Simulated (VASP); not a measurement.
# EuSi3Ir (I4mm) in VASP: single point with PBEsol+U

Aim: the single point of EuSi3Ir with PBEsol+U.

Everything below comes from runs of VASP 6.6.1. Logs are shortened: lines on timing, memory, paths and dates and some standing lists are left out, and cuts for length are marked.

## Step 1: The structure

Symmetry: I4mm, No. 107, tetragonal system. The conventional cell has a = 4.256 Å, b = 4.256 Å, c = 9.960 Å, α = 90.00°, β = 90.00°, γ = 90.00°. Eu (site symmetry 4mm) has 12 Si at 3.13 to 3.38 Å and 5 Ir at 3.38 to 3.45 Å as nearest neighbours. Around Si (site symmetry 4mm) lie 1 Ir at 2.39 Å and 4 Si at 2.60 Å. Si (site symmetry 2mm) is surrounded by 2 Ir at 2.39 Å and 2 Si at 2.60 Å. Around Ir (site symmetry 4mm) lie 5 Si at 2.39 Å.

The cell comes from a database or a generator and needn't be the stable form of this composition.

## Step 2: Single point, PBEsol+U, collinear spin, typed start

Contents of INCAR:

```
ALGO     = Normal         # electronic algorithm
EDIFF    = 1E-6           # SCF threshold, eV
ENCUT    = 520            # plane-wave cutoff, eV
GGA      = PS             # functional
ISIF     = 2              # what is computed and relaxed
ISMEAR   = -1             # smearing method
ISPIN    = 2              # spin polarisation
KPAR     = 4            
LASPH    = True           # aspherical terms in the spheres
LCHARG   = False          # write CHGCAR
LDAU     = True           # DFT+U
LDAUJ    = 0 0 0        
LDAUL    = 3 -1 -1        # shell
LDAUPRINT= 1            
LDAUTYPE = 2            
LDAUU    = 4.8 0 0        # U, eV
LMAXMIX  = 6              # l up to which the mixer works
LORBIT   = 11             # projections on sites
LREAL    = False          # projectors in reciprocal space
LWAVE    = False          # write WAVECAR
MAGMOM   = 7 0 0 0 0      # initial moments
NBANDS   = 31             # bands
NELM     = 150            # most SCF steps
PREC     = Accurate       # precision mode
SIGMA    = 0.1            # smearing width, eV
```

Contents of KPOINTS:

```
k-points
0
Gamma
  14 14 14
```

Contents of POSCAR:

```
EuSi3Ir
1.0
   -2.1277710000      2.1277710000      4.9799650000
    2.1277710000     -2.1277710000      4.9799650000
    2.1277710000      2.1277710000     -4.9799650000
Eu Si Ir
1 3 1
Direct
    0.0008590000      0.0008590000      0.0000000000
    0.4148000000      0.4148000000      0.0000000000
    0.2639860000      0.7639860000      0.5000000000
    0.7639860000      0.2639860000      0.5000000000
    0.6543690000      0.6543690000      0.0000000000
```

Potentials or basis: VASP PAW PBE potentials, release 64 (Eu, Si, Ir).

Started as:

```sh
> cat potpaw_PBE.64/Eu/POTCAR potpaw_PBE.64/Si/POTCAR potpaw_PBE.64/Ir/POTCAR > POTCAR
> mpirun -np 4 vasp_std > vasp.out
```

OUTCAR:

```text
EDIFF = 1E-6
   ENCUT = 520
   GGA = PS
   ISIF = 2
   ISMEAR = -1
   ISPIN = 2
   LASPH = True
   LORBIT = 11
   LREAL = False
   NELM = 150
   PREC = Accurate

 ion  position               nearest neighbor table
   1  0.001  0.001  0.000-   2 3.13   2 3.13   2 3.13   2 3.13   4 3.18   4 3.18   3 3.18   3 3.18
                             5 3.38   5 3.38   5 3.38   5 3.38   5 3.45
   2  0.415  0.415  0.000-   5 2.39   4 2.60   3 2.60   3 2.60   4 2.60   1 3.13   1 3.13   1 3.13
                             1 3.13
   3  0.264  0.764  0.500-   5 2.39   5 2.39   2 2.60   2 2.60   4 3.01   4 3.01   4 3.01   4 3.01
                             1 3.18   1 3.18
   4  0.764  0.264  0.500-   5 2.39   5 2.39   2 2.60   2 2.60   3 3.01   3 3.01   3 3.01   3 3.01
                             1 3.18   1 3.18
   5  0.654  0.654  0.000-   2 2.39   4 2.39   3 2.39   3 2.39   4 2.39   1 3.38   1 3.38   1 3.38
                             1 3.38   1 3.45

  LATTYP: Found a body centered tetragonal cell.
 ALAT       =     4.2555420000
 C/A-ratio  =     2.3404609801

  Lattice vectors:

 A1 = (  -2.1277710000,   2.1277710000,   4.9799650000)
 A2 = (   2.1277710000,  -2.1277710000,   4.9799650000)
 A3 = (   2.1277710000,   2.1277710000,  -4.9799650000)

Analysis of symmetry for initial positions (statically):
=====================================================================
 Subroutine PRICEL returns:
 Original cell was already a primitive cell.

 Routine SETGRP: Setting up the symmetry group for a
 body centered tetragonal supercell.

 Subroutine GETGRP returns: Found  8 space group operations
 (whereof  8 operations were pure point group operations)
 out of a pool of 16 trial point group operations.

The static configuration has the point symmetry C_4v.

Analysis of symmetry for dynamics (positions and initial velocities):
=====================================================================
 Subroutine PRICEL returns:
 Original cell was already a primitive cell.

 Routine SETGRP: Setting up the symmetry group for a
 body centered tetragonal supercell.

 Subroutine GETGRP returns: Found  8 space group operations
 (whereof  8 operations were pure point group operations)
 out of a pool of 16 trial point group operations.

The dynamic configuration has the point symmetry C_4v.

Analysis of structural, dynamic, and magnetic symmetry:
=====================================================================
 Subroutine PRICEL returns:
 Original cell was already a primitive cell.

 Routine SETGRP: Setting up the symmetry group for a
 body centered tetragonal supercell.

 Subroutine GETGRP returns: Found  8 space group operations
 (whereof  8 operations were pure point group operations)
 out of a pool of 16 trial point group operations.

The overall configuration has the point symmetry C_4v.

 Subroutine INISYM returns: Found  8 space group operations
[... 139 lines left out ...]
  energy-cutoff  :      520.00
  volume of cell :       90.19
 maximum number of plane-waves:      2452
 NGX is ok and might be reduce to    48
   NGX = 21   NGY = 21   NGZ = 21

atom =   1  type =  1  l = 3

 onsite density matrix

spin component  1

  0.9545 -0.0000  0.0054  0.0000  0.0000 -0.0000  0.0000
 -0.0000  0.9415 -0.0000  0.0000 -0.0000 -0.0000  0.0000
  0.0054 -0.0000  0.9688 -0.0000  0.0000 -0.0000  0.0000
  0.0000  0.0000 -0.0000  0.9338 -0.0000 -0.0000  0.0000
  0.0000 -0.0000  0.0000 -0.0000  0.9688  0.0000 -0.0054
 -0.0000 -0.0000 -0.0000 -0.0000  0.0000  0.9625 -0.0000
  0.0000  0.0000  0.0000  0.0000 -0.0054 -0.0000  0.9545

spin component  2

  0.0019 -0.0000 -0.0004 -0.0000 -0.0000 -0.0000 -0.0000
 -0.0000  0.0021 -0.0000  0.0000 -0.0000  0.0000  0.0000
 -0.0004 -0.0000  0.0014  0.0000  0.0000  0.0000  0.0000
 -0.0000  0.0000  0.0000  0.0020  0.0000 -0.0000  0.0000
 -0.0000 -0.0000  0.0000  0.0000  0.0014 -0.0000  0.0004
 -0.0000  0.0000  0.0000 -0.0000 -0.0000  0.0027 -0.0000
 -0.0000  0.0000  0.0000  0.0000  0.0004 -0.0000  0.0019

 occupancies and eigenvectors

  o =  0.0012  v =  0.0000  0.0000  0.0000  0.0000  0.0000  0.0000  0.0000  0.5110 -0.0000  0.8595  0.0000 -0.0098 -0.0000  0.0058      0.0000  0.0000  0.0000  0.0000  0.0000  0.0000  0.0000  0.0000  0.0000  0.0000  0.0000  0.0000  0.0000  0.0000
  o =  0.0012  v =  0.0000  0.0000  0.0000  0.0000  0.0000  0.0000  0.0000 -0.0058  0.0000 -0.0098 -0.0000 -0.8595  0.0000  0.5110      0.0000  0.0000  0.0000  0.0000  0.0000  0.0000  0.0000  0.0000  0.0000  0.0000  0.0000  0.0000  0.0000  0.0000
  o =  0.0020  v =  0.0000  0.0000  0.0000  0.0000  0.0000  0.0000  0.0000 -0.0000  0.0000  0.0000 -1.0000  0.0000 -0.0000  0.0000      0.0000  0.0000  0.0000  0.0000  0.0000  0.0000  0.0000  0.0000  0.0000  0.0000  0.0000  0.0000  0.0000  0.0000
  o =  0.0021  v =  0.0000  0.0000  0.0000  0.0000  0.0000  0.0000  0.0000 -0.0000 -1.0000  0.0000 -0.0000  0.0000  0.0000  0.0000      0.0000  0.0000  0.0000  0.0000  0.0000  0.0000  0.0000  0.0000  0.0000  0.0000  0.0000  0.0000  0.0000  0.0000
  o =  0.0021  v =  0.0000  0.0000  0.0000  0.0000  0.0000  0.0000  0.0000  0.0032  0.0000 -0.0019  0.0000  0.5111  0.0000  0.8595      0.0000  0.0000  0.0000  0.0000  0.0000  0.0000  0.0000  0.0000  0.0000  0.0000  0.0000  0.0000  0.0000  0.0000
  o =  0.0021  v =  0.0000  0.0000  0.0000  0.0000  0.0000  0.0000  0.0000  0.8595 -0.0000 -0.5111 -0.0000 -0.0019  0.0000 -0.0032      0.0000  0.0000  0.0000  0.0000  0.0000  0.0000  0.0000  0.0000  0.0000  0.0000  0.0000  0.0000  0.0000  0.0000
  o =  0.0027  v =  0.0000  0.0000  0.0000  0.0000  0.0000  0.0000  0.0000  0.0000 -0.0000 -0.0000  0.0000 -0.0000 -1.0000  0.0000      0.0000  0.0000  0.0000  0.0000  0.0000  0.0000  0.0000  0.0000  0.0000  0.0000  0.0000  0.0000  0.0000  0.0000
  o =  0.9338  v = -0.0000 -0.0000  0.0000  1.0000 -0.0000  0.0000  0.0000  0.0000  0.0000  0.0000  0.0000  0.0000  0.0000  0.0000      0.0000  0.0000  0.0000  0.0000  0.0000  0.0000  0.0000  0.0000  0.0000  0.0000  0.0000  0.0000  0.0000  0.0000
  o =  0.9415  v = -0.0000  1.0000  0.0000  0.0000 -0.0000 -0.0000 -0.0000  0.0000  0.0000  0.0000  0.0000  0.0000  0.0000  0.0000      0.0000  0.0000  0.0000  0.0000  0.0000  0.0000  0.0000  0.0000  0.0000  0.0000  0.0000  0.0000  0.0000  0.0000
  o =  0.9527  v =  0.9487  0.0000 -0.3162  0.0000  0.0001 -0.0000  0.0002  0.0000  0.0000  0.0000  0.0000  0.0000  0.0000  0.0000      0.0000  0.0000  0.0000  0.0000  0.0000  0.0000  0.0000  0.0000  0.0000  0.0000  0.0000  0.0000  0.0000  0.0000
  o =  0.9527  v =  0.0002 -0.0000 -0.0001  0.0000 -0.3162  0.0000 -0.9487  0.0000  0.0000  0.0000  0.0000  0.0000  0.0000  0.0000      0.0000  0.0000  0.0000  0.0000  0.0000  0.0000  0.0000  0.0000  0.0000  0.0000  0.0000  0.0000  0.0000  0.0000
  o =  0.9625  v =  0.0000 -0.0000 -0.0000  0.0000 -0.0000 -1.0000 -0.0000  0.0000  0.0000  0.0000  0.0000  0.0000  0.0000  0.0000      0.0000  0.0000  0.0000  0.0000  0.0000  0.0000  0.0000  0.0000  0.0000  0.0000  0.0000  0.0000  0.0000  0.0000
  o =  0.9706  v = -0.0155  0.0000 -0.0466  0.0000  0.9476 -0.0000 -0.3158  0.0000  0.0000  0.0000  0.0000  0.0000  0.0000  0.0000      0.0000  0.0000  0.0000  0.0000  0.0000  0.0000  0.0000  0.0000  0.0000  0.0000  0.0000  0.0000  0.0000  0.0000
  o =  0.9706  v =  0.3158 -0.0000  0.9476  0.0000  0.0466 -0.0000 -0.0155  0.0000  0.0000  0.0000  0.0000  0.0000  0.0000  0.0000      0.0000  0.0000  0.0000  0.0000  0.0000  0.0000  0.0000  0.0000  0.0000  0.0000  0.0000  0.0000  0.0000  0.0000

 number of electron      38.0000001 magnetization       6.8592836

 Free energy of the ion-electron system (eV)
  ---------------------------------------------------
  ext. energy  EPLUGINS =         0.00000000
  ---------------------------------------------------
  free energy    TOTEN  =       -41.90323300 eV

  energy without entropy =      -41.83536943  energy(sigma->0) =      -41.86930122

 E-fermi :   6.8184     XC(G=0): -11.2523

 val. band max:        6.8180809418   @ k =   0.2857   0.2857   0.0000
 cond. band min:       6.8184341622   @ k =  -0.2143  -0.4286   0.2143
 fundamental gap:      0.0003532204
 Fermi energy:         6.8183544313

 spin component 1

 k-point     1 :       0.0000    0.0000    0.0000
  band No.  band energies     occupation
      1     -33.1461      1.00000
      2     -12.1506      1.00000
      3     -12.0145      1.00000
      4     -12.0145      1.00000
      5      -4.8776      1.00000
      6       0.2699      1.00000
[... 1625 lines left out ...]
     30      15.2081      0.00000
     31      15.2596      0.00000

 [... further k-points ...]
[... 5 lines left out ...]
  --------------------------------------------------------------------------------------
  -------------------------------------------------------------------------------------
  Total       -2.0210861     -2.0210861     -2.3827959      0.0000000      0.0000000      0.0000000
  in kB      -35.9053658    -35.9053658    -42.3312776      0.0000000      0.0000000      0.0000000
  external PRESSURE =     -38.0473364 kB  Pullay stress =       0.0000000 kB

 VOLUME and BASIS-vectors are now :
 -----------------------------------------------------------------------------
  energy-cutoff  :      520.00
  volume of cell :       90.19
      direct lattice vectors                 reciprocal lattice vectors
    -2.127771000  2.127771000  4.979965000     0.000000000  0.234987694  0.100402312
     2.127771000 -2.127771000  4.979965000     0.234987694  0.000000000  0.100402312
     2.127771000  2.127771000 -4.979965000     0.234987694  0.234987694  0.000000000

 POSITION                                       TOTAL-FORCE (eV/Angst)
 -----------------------------------------------------------------------------------
      0.00000      0.00000      0.00856        -0.000000     -0.000000      0.103224
      0.00000      0.00000      4.13138         0.000000      0.000000      0.157480
      2.12777      0.00000      2.62928        -0.000000     -0.000000     -0.166098
      0.00000      2.12777      2.62928         0.000000      0.000000     -0.166098
      0.00000      0.00000      6.51747         0.000000      0.000000      0.071493
 -----------------------------------------------------------------------------------
    total drift:                               -0.000000     -0.000000     -0.001067

  FREE ENERGIE OF THE ION-ELECTRON SYSTEM (eV)
  ---------------------------------------------------
  free  energy   TOTEN  =       -41.9032330038 eV

  energy  without entropy=      -41.8353694346  energy(sigma->0) =      -41.86930122

 total charge

# of ion       s       p       d       f       tot
--------------------------------------------------
    1        2.028   5.728   0.389   6.689  14.834
    2        0.777   0.847   0.000   0.000   1.624
    3        0.774   0.816   0.000   0.000   1.589
    4        0.774   0.816   0.000   0.000   1.589
    5        0.722   0.717   7.246   0.000   8.685
--------------------------------------------------
tot          5.074   8.924   7.635   6.689  28.322

 magnetization (x)

# of ion       s       p       d       f       tot
--------------------------------------------------
    1       -0.012  -0.100   0.065   6.664   6.617
    2       -0.005  -0.006   0.000   0.000  -0.012
    3       -0.006  -0.008   0.000   0.000  -0.014
    4       -0.006  -0.008   0.000   0.000  -0.014
    5       -0.005  -0.001  -0.029   0.000  -0.035
--------------------------------------------------
tot         -0.034  -0.124   0.036   6.664   6.542
```

It took 12 min on 4 MPI ranks of Intel Xeon 6975P-C (Granite Rapids), shared host; peak memory 1.3 GiB.

What came out:

| Property | Result |
| --- | --- |
| Free energy | -41.9032 eV |
| Pressure | -3.8 GPa |
| Largest force | 0.166 eV/Å |
| Band gap on the k mesh | none (metal or under the smearing width) |
| Net moment | 6.86 μB per cell |
| Site moments | Eu +6.62; Si -0.01; Ir -0.04 μB |
| Valence electrons inside the program's atomic spheres | Eu 14.83; Si 1.62, 1.59; Ir 8.69 |

Forces on the atoms (eV/Å):
```
Eu   0.000  0.000  0.103
Si   0.000  0.000  0.157
Si   0.000  0.000 -0.166
Si   0.000  0.000 -0.166
Ir   0.000  0.000  0.071
```

Stress tensor (GPa, compression positive):
```
-3.59  0.00  0.00
 0.00 -3.59  0.00
 0.00  0.00 -4.23
```

Eigenvalues of the final occupation matrices:
```csv
site,spin,trace,eigenvalues
site 1 f,1,6.68,0.93 0.94 0.95 0.95 0.96 0.97 0.97
site 1 f,2,0.01,0.00 0.00 0.00 0.00 0.00 0.00 0.00
```

Caveat: the PAW data sets were made with another functional, which shifts forces and pressure a little. The run has no spin-orbit coupling, so splittings on Eu, Ir are missing.
